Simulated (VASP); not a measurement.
# Band gap of BaBrF: cutoff, mesh and cell, part 2 of 2

How far does the LDA gap of BaBrF depend on cutoff, mesh and cell? The starting structure is a measured crystal structure from the Crystallography Open Database. Cell and atoms stay as given unless a step says otherwise.

VASP 6.6.1.

Results so far: reference 4.627 eV; cell and atoms relaxed by LDA 4.551 eV; no band path 4.627 eV.

### Step 5. Bands with a cutoff of 640 eV

Level of this step: LDA; plane waves and PAW (Ba_sv, Br, F) (VASP).

Against step 2 the input has ENCUT = 640.

File INCAR:

```
SYSTEM = BaBrF
PREC = Accurate
ENCUT = 640
EDIFF = 1E-06
NELM = 100
ISMEAR = 0
SIGMA = 0.03
LREAL = .FALSE.
ALGO = Normal
GGA = CA
NBANDS = 40
LORBIT = 11
LWAVE = .FALSE.
LCHARG = .FALSE.
KPAR = 4
```

File POSCAR:

```
BaBrF
1.0
    4.5080000000      0.0000000000      0.0000000000
    0.0000000000      4.5080000000      0.0000000000
    0.0000000000      0.0000000000      7.4410000000
Ba Br F
2 2 2
Direct
    0.0000000000      0.5000000000      0.8089000000
    0.5000000000      0.0000000000      0.1911000000
    0.0000000000      0.5000000000      0.3503000000
    0.5000000000      0.0000000000      0.6497000000
    0.5000000000      0.5000000000      0.0000000000
    0.0000000000      0.0000000000      0.0000000000
```

File KPOINTS:

```
Automatic mesh
0
Gamma
6 6 4
0 0 0
```

File KPOINTS_OPT:

```
Line mode
8
Line-mode
Reciprocal
  0.00000000   0.00000000   0.00000000 GAMMA
  0.00000000   0.50000000   0.00000000 X

  0.00000000   0.50000000   0.00000000 X
  0.50000000   0.50000000   0.00000000 M

  0.50000000   0.50000000   0.00000000 M
  0.00000000   0.00000000   0.00000000 GAMMA

  0.00000000   0.00000000   0.00000000 GAMMA
  0.00000000   0.00000000   0.50000000 Z

  0.00000000   0.00000000   0.50000000 Z
  0.00000000   0.50000000   0.50000000 R

  0.00000000   0.50000000   0.50000000 R
  0.50000000   0.50000000   0.50000000 A

  0.50000000   0.50000000   0.50000000 A
  0.00000000   0.00000000   0.50000000 Z

  0.00000000   0.50000000   0.00000000 X
  0.00000000   0.50000000   0.50000000 R

  0.50000000   0.50000000   0.00000000 M
  0.50000000   0.50000000   0.50000000 A
```

PAW data sets: Ba_sv, Br and F (LDA family, release 64).

Run with:

```sh
> mpirun -np 4 vasp_std
```

Log:

```text
[... set-up lines as in an earlier step ...]
 entering main loop
       N       E                     dE             d eps       ncg     rms          rms(c)
DAV:   1     0.331815417696E+03    0.33182E+03   -0.24193E+04  2400   0.126E+03
DAV:   2    -0.114465526579E+02   -0.34326E+03   -0.32211E+03  3184   0.248E+02
DAV:   3    -0.338021869485E+02   -0.22356E+02   -0.22172E+02  3032   0.643E+01
DAV:   4    -0.343289708211E+02   -0.52678E+00   -0.52569E+00  3600   0.813E+00
[...]
DAV:  11    -0.322840911211E+02    0.24319E-04   -0.29257E-04  3072   0.903E-02    0.337E-02
DAV:  12    -0.322840851819E+02    0.59391E-05   -0.68335E-05  2800   0.396E-02    0.905E-03
DAV:  13    -0.322840842822E+02    0.89974E-06   -0.44435E-06  3080   0.126E-02
   1 F= -.32284084E+02 E0= -.32284084E+02  d E =-.498943E-13
 Start KPOINTS_OPT (optional k-point list driver)
k-point batch [1-30\72]
       N       E                     dE             ncg
DAV:   1    -0.117367895814E+04   -0.25962E+05     2400
DAV:   2    -0.111365055809E+05   -0.99628E+04     3256
DAV:   3    -0.117815502276E+05   -0.64504E+03     3064
DAV:   4    -0.117946787272E+05   -0.13128E+02     3584
DAV:   5    -0.117947394112E+05   -0.60684E-01     3016
DAV:   6    -0.117947409114E+05   -0.15003E-02     3392
DAV:   7    -0.117947409318E+05   -0.20383E-04     2584
DAV:   8    -0.117947409329E+05   -0.10707E-05     2088
DAV:   9    -0.117947409330E+05   -0.10064E-06     1872
[...]
k-point batch [61-72\72]
       N       E                     dE             ncg
DAV:   1     0.226435655884E+05   -0.19058E+05      960
DAV:   2     0.186133677808E+05   -0.40302E+04     1360
DAV:   3     0.183643602685E+05   -0.24901E+03     1232
DAV:   4     0.183593357981E+05   -0.50245E+01     1400
DAV:   5     0.183593040364E+05   -0.31762E-01     1176
DAV:   6     0.183593030642E+05   -0.97215E-03     1344
DAV:   7     0.183593030462E+05   -0.18045E-04     1080
DAV:   8     0.183593030453E+05   -0.86743E-06      928
```

The job ended after 2.6 min (4 MPI ranks of AMD EPYC 7R43, shared host; peak memory 1.9 GiB).

OUTCAR, selected parts (step 5):

```text
  Total       -2.5607533     -2.5607533     -2.4509751      0.0000000      0.0000000      0.0000000
  in kB      -27.1318371    -27.1318371    -25.9687087      0.0000000      0.0000000      0.0000000
  external PRESSURE =     -26.7441276 kB  Pullay stress =       0.0000000 kB

 POSITION                                       TOTAL-FORCE (eV/Angst)
 -----------------------------------------------------------------------------------
      0.00000      2.25400      6.01902         0.000000      0.000000      0.089265
      2.25400      0.00000      1.42198         0.000000      0.000000     -0.089265
      0.00000      2.25400      2.60658         0.000000      0.000000     -0.022353
      2.25400      0.00000      4.83442         0.000000      0.000000      0.022353
      2.25400      2.25400      0.00000         0.000000     -0.000000      0.000000
      0.00000      0.00000      0.00000        -0.000000      0.000000      0.000000
 -----------------------------------------------------------------------------------
    total drift:                                0.000000      0.000000     -0.000000

  FREE ENERGIE OF THE ION-ELECTRON SYSTEM (eV)
  ---------------------------------------------------
  free  energy   TOTEN  =       -32.2840842822 eV

  energy  without entropy=      -32.2840842822  energy(sigma->0) =      -32.28408428

[... 1 part as in an earlier step ...]

[... 2 further parts left out ...]
[key lines of the parts left out:]
E-fermi :   0.1980
```

With a cutoff of 640 eV the gap is 4.627 eV, +0.000 eV from the reference.

### Step 6. Bands with an 8×8×4 mesh

Against step 2 the input has an 8×8×4 mesh.

Edit INCAR of step 5 so:

```diff
@@ -2,3 +2,3 @@
 PREC = Accurate
-ENCUT = 640
+ENCUT = 460
 EDIFF = 1E-06
```

POSCAR is that of step 5.

File KPOINTS:

```
Automatic mesh
0
Gamma
8 8 4
0 0 0
```

KPOINTS_OPT is that of step 5.

Run with:

```sh
> mpirun -np 4 vasp_std
```

Log:

```text
[... set-up lines as in an earlier step ...]
 entering main loop
       N       E                     dE             d eps       ncg     rms          rms(c)
DAV:   1     0.284413515086E+03    0.28441E+03   -0.19940E+04  3600   0.967E+02
DAV:   2    -0.157971624774E+02   -0.30021E+03   -0.28564E+03  5008   0.223E+02
DAV:   3    -0.339169957431E+02   -0.18120E+02   -0.17988E+02  4528   0.560E+01
DAV:   4    -0.343235463573E+02   -0.40655E+00   -0.40589E+00  5352   0.713E+00
[...]
DAV:  11    -0.322859650858E+02    0.19356E-04   -0.26559E-04  4568   0.848E-02    0.332E-02
DAV:  12    -0.322859593926E+02    0.56932E-05   -0.64439E-05  4248   0.379E-02    0.851E-03
DAV:  13    -0.322859586090E+02    0.78362E-06   -0.41292E-06  4624   0.120E-02
   1 F= -.32285959E+02 E0= -.32285959E+02  d E =-.458539E-17
 Start KPOINTS_OPT (optional k-point list driver)
k-point batch [1-45\72]
       N       E                     dE             ncg
DAV:   1    -0.379247091101E+04   -0.36663E+05     3600
DAV:   2    -0.168939372073E+05   -0.13101E+05     5040
DAV:   3    -0.176850464619E+05   -0.79111E+03     4552
DAV:   4    -0.177007949172E+05   -0.15748E+02     5464
DAV:   5    -0.177008654695E+05   -0.70552E-01     4504
DAV:   6    -0.177008671575E+05   -0.16880E-02     5008
DAV:   7    -0.177008671990E+05   -0.41452E-04     3904
DAV:   8    -0.177008672008E+05   -0.18704E-05     3168
DAV:   9    -0.177008672010E+05   -0.13112E-06     2824
k-point batch [46-72\72]
       N       E                     dE             ncg
DAV:   1     0.988807046408E+04   -0.34514E+05     2160
DAV:   2     0.208940527951E+04   -0.77987E+04     3080
DAV:   3     0.165202324528E+04   -0.43738E+03     2752
DAV:   4     0.164319701215E+04   -0.88262E+01     3224
DAV:   5     0.164314974010E+04   -0.47272E-01     2712
DAV:   6     0.164314829467E+04   -0.14454E-02     3000
DAV:   7     0.164314827912E+04   -0.15557E-04     2368
DAV:   8     0.164314827849E+04   -0.62460E-06     1896
```

Run time: 99 s. Hardware: 4 MPI ranks; peak memory 1.5 GiB.

Parts of OUTCAR (step 6):

```text
  Total       -2.8918216     -2.8918216     -2.7832535      0.0000000     -0.0000000      0.0000000
  in kB      -30.6395903    -30.6395903    -29.4892841      0.0000000     -0.0000000      0.0000000
  external PRESSURE =     -30.2561549 kB  Pullay stress =       0.0000000 kB

 POSITION                                       TOTAL-FORCE (eV/Angst)
 -----------------------------------------------------------------------------------
      0.00000      2.25400      6.01902        -0.000000      0.000000      0.088189
      2.25400      0.00000      1.42198         0.000000      0.000000     -0.088189
      0.00000      2.25400      2.60658         0.000000      0.000000     -0.021995
      2.25400      0.00000      4.83442        -0.000000      0.000000      0.021995
      2.25400      2.25400      0.00000        -0.000000      0.000000      0.000000
      0.00000      0.00000      0.00000        -0.000000      0.000000      0.000000
 -----------------------------------------------------------------------------------
    total drift:                                0.000000     -0.000000     -0.000000

  FREE ENERGIE OF THE ION-ELECTRON SYSTEM (eV)
  ---------------------------------------------------
  free  energy   TOTEN  =       -32.2859586090 eV

  energy  without entropy=      -32.2859586090  energy(sigma->0) =      -32.28595861

[... 1 part as in an earlier step ...]

[... 2 further parts left out ...]
[key lines of the parts left out:]
E-fermi :   0.2236
```

With an 8×8×4 mesh the gap is 4.627 eV, +0.000 eV from the reference.

### Step 7. All runs side by side

```
                          run  gap (eV)  change (eV)  core minutes
                    reference     4.627            -          9.33
cell and atoms relaxed by LDA     4.551       -0.077          7.93
                 no band path     4.627          0.0          2.87
           a cutoff of 640 eV     4.627          0.0          10.4
                an 8×8×4 mesh     4.627          0.0           6.6
```

Core minutes are wall time times ranks of the run shown, on a shared host.

### Step 8. What came out

| Property | Result |
| --- | --- |
| reference gap | 4.627 eV |
| gap with cell and atoms relaxed by LDA | 4.551 eV |
| gap with no band path | 4.627 eV |
| gap with a cutoff of 640 eV | 4.627 eV |
| gap with an 8×8×4 mesh | 4.627 eV |

In words: Among the runs that read a gap along the path, the one with cell and atoms relaxed by LDA moves it most, by -0.077 eV. On finer settings it changes by +0.000 eV with a cutoff of 640 eV and +0.000 eV with an 8×8×4 mesh, not denser along every axis. The functional's own error isn't tested here. Further runs on this material are not shown.

[Lines on the potential files, build, host, timing and source positions are cut from VASP's logs without a mark.]

[Logs are printed without paths, hosts, clocks, repeated set-up lines and the standing remarks that a program may print on its own settings, such as how far it seeks lower states.]

[Hosts, paths, dates, database ids (printed as entryN), source tags and the programs' standing remarks are cut or masked in the printed files.]
